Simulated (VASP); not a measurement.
# SnAs (Fm-3m) in VASP: a series of runs

SnAs is run at these levels: r2SCAN; tasks: single point.

Everything below comes from runs of VASP 6.6.1. Logs are shortened: lines on timing, memory, paths and dates and some standing lists are left out, and cuts for length are marked.

## Step 1: The cell of the first run

Symmetry: Fm-3m, No. 225, cubic system. Conventional cell: a = 5.044 Å, b = 5.044 Å, c = 5.044 Å, α = 90.00°, β = 90.00°, γ = 90.00°. Within 3.3 Å of Sn (site symmetry m-3m) lie 6 As at 2.52 Å. Within 3.3 Å of As (site symmetry m-3m) lie 6 Sn at 2.52 Å.

## Step 2: Single point, r2SCAN

The input, POSCAR:

```
SnAs
1.0
    0.0000000000      2.5220913170      2.5220913170
    2.5220913170      0.0000000000      2.5220913170
    2.5220913170      2.5220913170      0.0000000000
Sn As
1 1
Direct
    0.0000000000      0.0000000000      0.0000000000
    0.5000000000      0.5000000000      0.5000000000
```

The input, INCAR.step1:

```
ALGO = Normal
EDIFF = 1E-4
ENCUT = 520
GGA = PE
ISMEAR = -1
LASPH = True
LCHARG = False
LREAL = False
LWAVE = True
NBANDS = 16
NELM = 60
PREC = Accurate
SIGMA = 0.05
```

The input, INCAR.step2:

```
ALGO = Normal
EDIFF = 1E-6
ENCUT = 520
ISIF = 2
ISMEAR = -1
ISTART = 1
LASPH = True
LCHARG = False
LMIXTAU = True
LREAL = False
LWAVE = False
METAGGA = R2SCAN
NBANDS = 16
NELM = 60
PREC = Accurate
SIGMA = 0.05
```

The input, KPOINTS:

```
k-points
0
Gamma
  11 11 11
```

Potentials or basis: VASP PAW PBE potentials, release 64 (Sn_d, As).

On the command line:

```console
$ cat potpaw_PBE.64/Sn_d/POTCAR potpaw_PBE.64/As/POTCAR > POTCAR
$ cp INCAR.step1 INCAR
$ mpirun -np 1 vasp_std > vasp.out
$ cp INCAR.step2 INCAR
$ mpirun -np 1 vasp_std > vasp.out
```

OUTCAR:

```text
EDIFF = 1E-6
   ENCUT = 520
   ISIF = 2
   ISMEAR = -1
   ISTART = 1
   LASPH = True
   LREAL = False
   METAGGA = R2SCAN
   NELM = 60
   PREC = Accurate

 ion  position               nearest neighbor table
   1  0.000  0.000  0.000-   2 2.52   2 2.52   2 2.52   2 2.52   2 2.52   2 2.52
   2  0.500  0.500  0.500-   1 2.52   1 2.52   1 2.52   1 2.52   1 2.52   1 2.52

  LATTYP: Found a face centered cubic cell.
 ALAT       =     5.0441826340

  Lattice vectors:

 A1 = (   0.0000000000,   2.5220913170,   2.5220913170)
 A2 = (   2.5220913170,   0.0000000000,   2.5220913170)
 A3 = (   2.5220913170,   2.5220913170,   0.0000000000)

Analysis of symmetry for initial positions (statically):
=====================================================================
 Subroutine PRICEL returns:
 Original cell was already a primitive cell.

 Routine SETGRP: Setting up the symmetry group for a
 face centered cubic supercell.

 Subroutine GETGRP returns: Found 48 space group operations
 (whereof 48 operations were pure point group operations)
 out of a pool of 48 trial point group operations.

The static configuration has the point symmetry O_h .

Analysis of symmetry for dynamics (positions and initial velocities):
=====================================================================
 Subroutine PRICEL returns:
 Original cell was already a primitive cell.

 Routine SETGRP: Setting up the symmetry group for a
 face centered cubic supercell.

 Subroutine GETGRP returns: Found 48 space group operations
 (whereof 48 operations were pure point group operations)
 out of a pool of 48 trial point group operations.

The dynamic configuration has the point symmetry O_h .

 Subroutine INISYM returns: Found 48 space group operations
 (whereof 48 operations are pure point group operations),
 and found     1 'primitive' translations

----------------------------------------------------------------------------------------

                                     Primitive cell

  volume of cell :      32.0858

  direct lattice vectors                    reciprocal lattice vectors
     0.000000000  2.522091317  2.522091317    -0.198248175  0.198248175  0.198248175
     2.522091317  0.000000000  2.522091317     0.198248175 -0.198248175  0.198248175
     2.522091317  2.522091317  0.000000000     0.198248175  0.198248175 -0.198248175

  length of vectors
     3.566775746  3.566775746  3.566775746     0.343375911  0.343375911  0.343375911

  position of ions in fractional coordinates (direct lattice)
     0.000000000  0.000000000  0.000000000
     0.500000000  0.500000000  0.500000000

  ion indices of the primitive-cell ions
   primitive index   ion index
                 1           1
                 2           2

----------------------------------------------------------------------------------------

 KPOINTS: k-points

Automatic generation of k-mesh.
 Grid dimensions read from file:
 generate k-points for:   11   11   11

 Generating k-lattice:

  Cartesian coordinates                     Fractional coordinates (reciprocal lattice)
    -0.018022561  0.018022561  0.018022561     0.090909091  0.000000000  0.000000000
     0.018022561 -0.018022561  0.018022561     0.000000000  0.090909091  0.000000000
     0.018022561  0.018022561 -0.018022561     0.000000000  0.000000000  0.090909091

  Length of vectors
     0.031215992  0.031215992  0.031215992

  Shift w.r.t. Gamma in fractional coordinates (k-lattice)
     0.000000000  0.000000000  0.000000000

 Subroutine IBZKPT returns following result:
 ===========================================

 Found     56 irreducible k-points:

 Following reciprocal coordinates:
            Coordinates               Weight
  0.000000  0.000000  0.000000      1.000000
  0.090909  0.000000  0.000000      8.000000
  0.181818  0.000000  0.000000      8.000000
  0.272727  0.000000  0.000000      8.000000
  0.363636  0.000000  0.000000      8.000000
  0.454545  0.000000  0.000000      8.000000
[... 16 lines left out ...]
 -0.272727  0.181818  0.000000     24.000000
 -0.181818  0.181818  0.000000     12.000000
 [... further k-points ...]
   k-points           NKPTS =     56   k-points in BZ     NKDIM =     56   number of bands    NBANDS=     16
   number of dos      NEDOS =    301   number of ions     NIONS =      2
   total plane-waves  NPLWV =  21952
   dimension x,y,z NGX =    28 NGY =   28 NGZ =   28
   dimension x,y,z NGXF=    56 NGYF=   56 NGZF=   56
   ions per type =               1   1
   NGX,Y,Z   is equivalent  to a cutoff of  13.05, 13.05, 13.05 a.u.
   NGXF,Y,Z  is equivalent  to a cutoff of  26.10, 26.10, 26.10 a.u.
 SYSTEM =  unknown system
   PREC   = accura    normal or accurate (medium, high low for compatibility)
   ISTART =      1    job   : 0-new  1-cont  2-samecut
   ICHARG =      0    charge: 1-file 2-atom 10-const
   ISPIN  =      1    spin polarized calculation?
   LNONCOLLINEAR =      F non collinear calculations
   LSORBIT =      F    spin-orbit coupling
   LASPH  =      T    aspherical Exc in radial PAW
   ENCUT  =  520.0 eV  38.22 Ry    6.18 a.u.   6.63  6.63  6.63*2*pi/ulx,y,z
   NELM   =     60;   NELMIN=  2; NELMDL=  0     # of ELM steps
   EDIFF  = 0.1E-05   stopping-criterion for ELM
   LREAL  =      F    real-space projection
   EDIFFG = 0.1E-04   stopping-criterion for IOM
   NSW    =      0    number of steps for IOM
   IBRION =     -1    ionic relax: 0-MD 1-quasi-New 2-CG
   NFREE  =      0    steps in history (QN), initial steepest desc. (CG)
   ISIF   =      2    stress and relaxation
   ISYM   =      2    0-nonsym 1-usesym 2-fastsym
   POTIM  = 0.5000    time-step for ionic-motion
   TEBEG  =    0.0;   TEEND  =   0.0 temperature during run
   PSTRESS=    0.0 pullay stress
   NELECT =      19.0000    total number of electrons
   NUPDOWN=      -1.0000    fix difference up-down
   EMIN   =  10.00;   EMAX   =-10.00  energy-range for DOS
   EFERMI =   0.00;   METHOD = LEGACY
   ISMEAR =    -1;   SIGMA  =   0.05  broadening in eV -4-tet -1-fermi 0-gaus
   EFERMI_NEDOS =   21; number of points for ismear=-14 and -15
   IALGO  =     38    algorithm
   IMIX   =      4    mixing-type and parameters
     AMIX     =   0.40;   BMIX     =  1.00
     AMIX_MAG =   1.60;   BMIX_MAG =  1.00
  volume/ion in A,a.u.               =      16.04       108.26
  Fermi-wavevector in a.u.,A,eV,Ry     =   1.374744  2.597890 25.713944  1.889922
  Thomas-Fermi vector in A             =   2.500143
   LORBIT       =      0    0 simple, 1 ext, 2 COOP (PROOUT), +10 PAW based schemes
   METAGGA = R2SCAN    functional components
   LHFCALC =     F    Hartree Fock is set to
   AEXX    =    0.0000 exact exchange contribution
   IVDW    =     0    specifies the selected vdW correction
   LEPSILON=     F    determine dielectric tensor
   LRPA    =     F    only Hartree local field effects (RPA)
 non-spin polarized calculation
  energy-cutoff  :      520.00
  volume of cell :       32.09
 maximum number of plane-waves:       889
   NGX = 13   NGY = 13   NGZ = 13

 number of electron      19.0000001 magnetization

 Free energy of the ion-electron system (eV)
  ---------------------------------------------------
  ext. energy  EPLUGINS =         0.00000000
  ---------------------------------------------------
  free energy    TOTEN  =       -37.16870160 eV

  energy without entropy =      -37.16410633  energy(sigma->0) =      -37.16640397

 E-fermi :  13.0238     XC(G=0): -12.9872

 val. band max:       13.0106922369   @ k =  -0.2727   0.3636   0.0909
 cond. band min:      13.0807996271   @ k =  -0.4545   0.3636   0.1818
 fundamental gap:      0.0701073902
 Fermi energy:        13.0237613527

 k-point     1 :       0.0000    0.0000    0.0000
  band No.  band energies     occupation
      1     -10.4284      2.00000
      2     -10.4284      2.00000
      3     -10.3780      2.00000
      4     -10.3780      2.00000
      5     -10.3780      2.00000
      6      -5.1225      2.00000
[... 8 lines left out ...]
     15      20.2560      0.00000
     16      20.2630      0.00000

 k-point     2 :       0.0909    0.0000    0.0000
  band No.  band energies     occupation
      1     -10.4338      2.00000
      2     -10.4338      2.00000
      3     -10.3782      2.00000
      4     -10.3720      2.00000
      5     -10.3720      2.00000
      6      -4.9716      2.00000
[... 8 lines left out ...]
     15      19.5254      0.00000
     16      20.0255      0.00000

 k-point     3 :       0.1818    0.0000    0.0000
  band No.  band energies     occupation
      1     -10.4510      2.00000
      2     -10.4510      2.00000
      3     -10.3790      2.00000
      4     -10.3530      2.00000
      5     -10.3530      2.00000
      6      -4.5206      2.00000
[... 8 lines left out ...]
     15      20.0393      0.00000
     16      20.0394      0.00000

 k-point     4 :       0.2727    0.0000    0.0000
  band No.  band energies     occupation
      1     -10.4754      2.00000
      2     -10.4754      2.00000
      3     -10.3814      2.00000
      4     -10.3258      2.00000
      5     -10.3258      2.00000
      6      -3.7797      2.00000
[... 8 lines left out ...]
     15      21.2624      0.00000
     16      21.2624      0.00000

 k-point     5 :       0.3636    0.0000    0.0000
  band No.  band energies     occupation
      1     -10.4984      2.00000
      2     -10.4984      2.00000
      3     -10.3848      2.00000
      4     -10.3001      2.00000
      5     -10.3001      2.00000
      6      -2.7909      2.00000
[... 8 lines left out ...]
     15      22.8610      0.00000
     16      22.9731      0.00000

 k-point     6 :       0.4545    0.0000    0.0000
  band No.  band energies     occupation
      1     -10.5121      2.00000
      2     -10.5121      2.00000
      3     -10.3873      2.00000
      4     -10.2847      2.00000
      5     -10.2847      2.00000
      6      -1.7685      2.00000
[... 8 lines left out ...]
     15      24.5397      0.00000
     16      25.2386      0.00000

 k-point     7 :       0.0909    0.0909    0.0000
  band No.  band energies     occupation
      1     -10.4467      2.00000
      2     -10.4237      2.00000
      3     -10.3831      2.00000
      4     -10.3681      2.00000
      5     -10.3681      2.00000
      6      -4.9200      2.00000
[... 8 lines left out ...]
     15      20.9832      0.00000
     16      20.9832      0.00000

 k-point     8 :       0.1818    0.0909    0.0000
  band No.  band energies     occupation
      1     -10.4688      2.00000
      2     -10.4279      2.00000
      3     -10.3856      2.00000
      4     -10.3554      2.00000
      5     -10.3508      2.00000
      6      -4.5654      2.00000
[... 8 lines left out ...]
     15      21.1081      0.00000
     16      21.1457      0.00000

 k-point     9 :       0.2727    0.0909    0.0000
  band No.  band energies     occupation
      1     -10.4947      2.00000
      2     -10.4470      2.00000
      3     -10.3843      2.00000
      4     -10.3375      2.00000
      5     -10.3233      2.00000
      6      -3.9152      2.00000
[... 8 lines left out ...]
     15      21.8915      0.00000
     16      22.0786      0.00000
[... 172 lines left out ...]
 k-point    19 :       0.3636    0.1818    0.0000
  band No.  band energies     occupation
      1     -10.5623      2.00000
      2     -10.4337      2.00000
      3     -10.3953      2.00000
      4     -10.3115      2.00000
      5     -10.2907      2.00000
      6      -2.8956      2.00000
[... 8 lines left out ...]
     15      24.4932      0.00000
     16      24.6371      0.00000

 k-point    20 :       0.4545    0.1818    0.0000
  band No.  band energies     occupation
      1     -10.5728      2.00000
      2     -10.4580      2.00000
      3     -10.3829      2.00000
      4     -10.3059      2.00000
      5     -10.2749      2.00000
      6      -1.8498      2.00000
[... 8 lines left out ...]
     15      25.7021      0.00000
     16      26.5338      0.00000

 k-point    21 :      -0.4545    0.1818    0.0000
  band No.  band energies     occupation
      1     -10.5651      2.00000
      2     -10.4793      2.00000
      3     -10.3694      2.00000
      4     -10.3057      2.00000
      5     -10.2749      2.00000
      6      -1.0122      2.00000
[... 8 lines left out ...]
     15      24.3495      0.00000
     16      25.1989      0.00000

 k-point    22 :      -0.3636    0.1818    0.0000
  band No.  band energies     occupation
      1     -10.5414      2.00000
      2     -10.4921      2.00000
      3     -10.3623      2.00000
      4     -10.3079      2.00000
      5     -10.2895      2.00000
      6      -1.5238      2.00000
[... 8 lines left out ...]
     15      22.4680      0.00000
     16      24.4747      0.00000

 k-point    23 :      -0.2727    0.1818    0.0000
  band No.  band energies     occupation
      1     -10.5084      2.00000
      2     -10.4940      2.00000
      3     -10.3654      2.00000
      4     -10.3123      2.00000
      5     -10.3108      2.00000
      6      -2.5927      2.00000
[... 8 lines left out ...]
     15      22.5735      0.00000
     16      26.5240      0.00000

 k-point    24 :      -0.1818    0.1818    0.0000
  band No.  band energies     occupation
      1     -10.4860      2.00000
      2     -10.4758      2.00000
      3     -10.3738      2.00000
      4     -10.3343      2.00000
      5     -10.3182      2.00000
      6      -3.5142      2.00000
[... 8 lines left out ...]
     15      22.3521      0.00000
     16      24.9805      0.00000

 [... further k-points ...]

------------------------ aborting loop because EDIFF is reached ----------------------------------------

  FORCE on cell =-STRESS in cart. coord.  units (eV):
  Direction    XX          YY          ZZ          XY          YZ          ZX
  --------------------------------------------------------------------------------------
  -------------------------------------------------------------------------------------
  Total       14.3411877     14.3411877     14.3411877     -0.0000000     -0.0000000      0.0000000
  in kB      716.1158503    716.1158503    716.1158503     -0.0000000     -0.0000000      0.0000000
  external PRESSURE =     716.1158503 kB  Pullay stress =       0.0000000 kB

 VOLUME and BASIS-vectors are now :
 -----------------------------------------------------------------------------
  energy-cutoff  :      520.00
  volume of cell :       32.09
      direct lattice vectors                 reciprocal lattice vectors
     0.000000000  2.522091317  2.522091317    -0.198248175  0.198248175  0.198248175
     2.522091317  0.000000000  2.522091317     0.198248175 -0.198248175  0.198248175
     2.522091317  2.522091317  0.000000000     0.198248175  0.198248175 -0.198248175

 POSITION                                       TOTAL-FORCE (eV/Angst)
 -----------------------------------------------------------------------------------
      0.00000      0.00000      0.00000        -0.000000      0.000000     -0.000000
      2.52209      2.52209      2.52209         0.000000     -0.000000      0.000000
 -----------------------------------------------------------------------------------
    total drift:                               -0.000000      0.000000      0.000000

  FREE ENERGIE OF THE ION-ELECTRON SYSTEM (eV)
  ---------------------------------------------------
  free  energy   TOTEN  =       -37.1687015994 eV

  energy  without entropy=      -37.1641063313  energy(sigma->0) =      -37.16640397
```

Wall time 48 s (1 thread of Intel Xeon 6975P-C (Granite Rapids), shared host); peak memory 0.18 GiB.

What came out:

| Quantity | Value |
| --- | --- |
| Free energy | -37.1687 eV |
| Pressure | 71.6 GPa |
| Band gap on the k mesh | zero (an odd number of electrons rules out a gap without spin polarisation) |

Caveat: the cell stands under pressure; the PAW data sets were made with another functional, which shifts forces and pressure a little; spin-orbit coupling is left out, which moves the levels of the heavy elements; an odd number of electrons without spin polarisation forces a metal; a magnetic or distorted state may lie lower.

(Part 1 of 2 ends here.)

The gap in the log of VASP goes by the Fermi energy; the results here count the filled bands.